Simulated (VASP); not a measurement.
Here is a VASP 6.6.1 calculation.

INCAR

```
SYSTEM = PrIn
  PREC = Accurate
  ENCUT = 520
  EDIFF = 1E-6
  ISMEAR = -1
  SIGMA = 0.05
  LREAL = .False.
  LASPH = .True.
  NELM = 150
  ALGO = Normal
  ISIF = 2
  LWAVE = .False.
  LCHARG = .False.
  ISPIN = 2
  MAGMOM = 2 0
  LORBIT = 11
  LMAXMIX = 6
  GGA = PE
  NBANDS = 24
```

The input KPOINTS:

```
Automatic mesh
0
Gamma
  7 7 7
  0 0 0
```

POSCAR

```
PrIn
1.0
    3.8987302700      0.0000000000      0.0000000000
    0.0000000000      3.8987302700      0.0000000000
    0.0000000000      0.0000000000      3.8987302700
Pr In
1 1
Direct
    0.5000000000      0.5000000000      0.5000000000
    0.0000000000      0.0000000000      0.0000000000
```

Potentials or basis: VASP PAW PBE potentials, release 64 (Pr, In_d).

The run is started by

```console
$ cat potpaw_PBE.64/Pr/POTCAR potpaw_PBE.64/In_d/POTCAR > POTCAR
$ mpirun -np 1 vasp_std > vasp.out
```

Q: Predict the band gap on the k mesh.

A: None (metal or under the smearing width).

Q: What does it give for the net moment?

A: 2.74 μB per cell.

Q: Predict the pressure.

A: 0.1 GPa.

Caveat: the magnetic or orbital state may not be the lowest; spin-orbit coupling is left out, which moves the levels of the heavy elements; without U or exact exchange the f levels are misplaced, which can shift volumes. The state reached can hang on the start; a lower one may exist.

The PBE single point behind this (2 atoms in its input) took 45 s of wall time on one MPI rank of Intel Xeon 6975P-C (Granite Rapids). The host was shared with other jobs, which can slow a run.
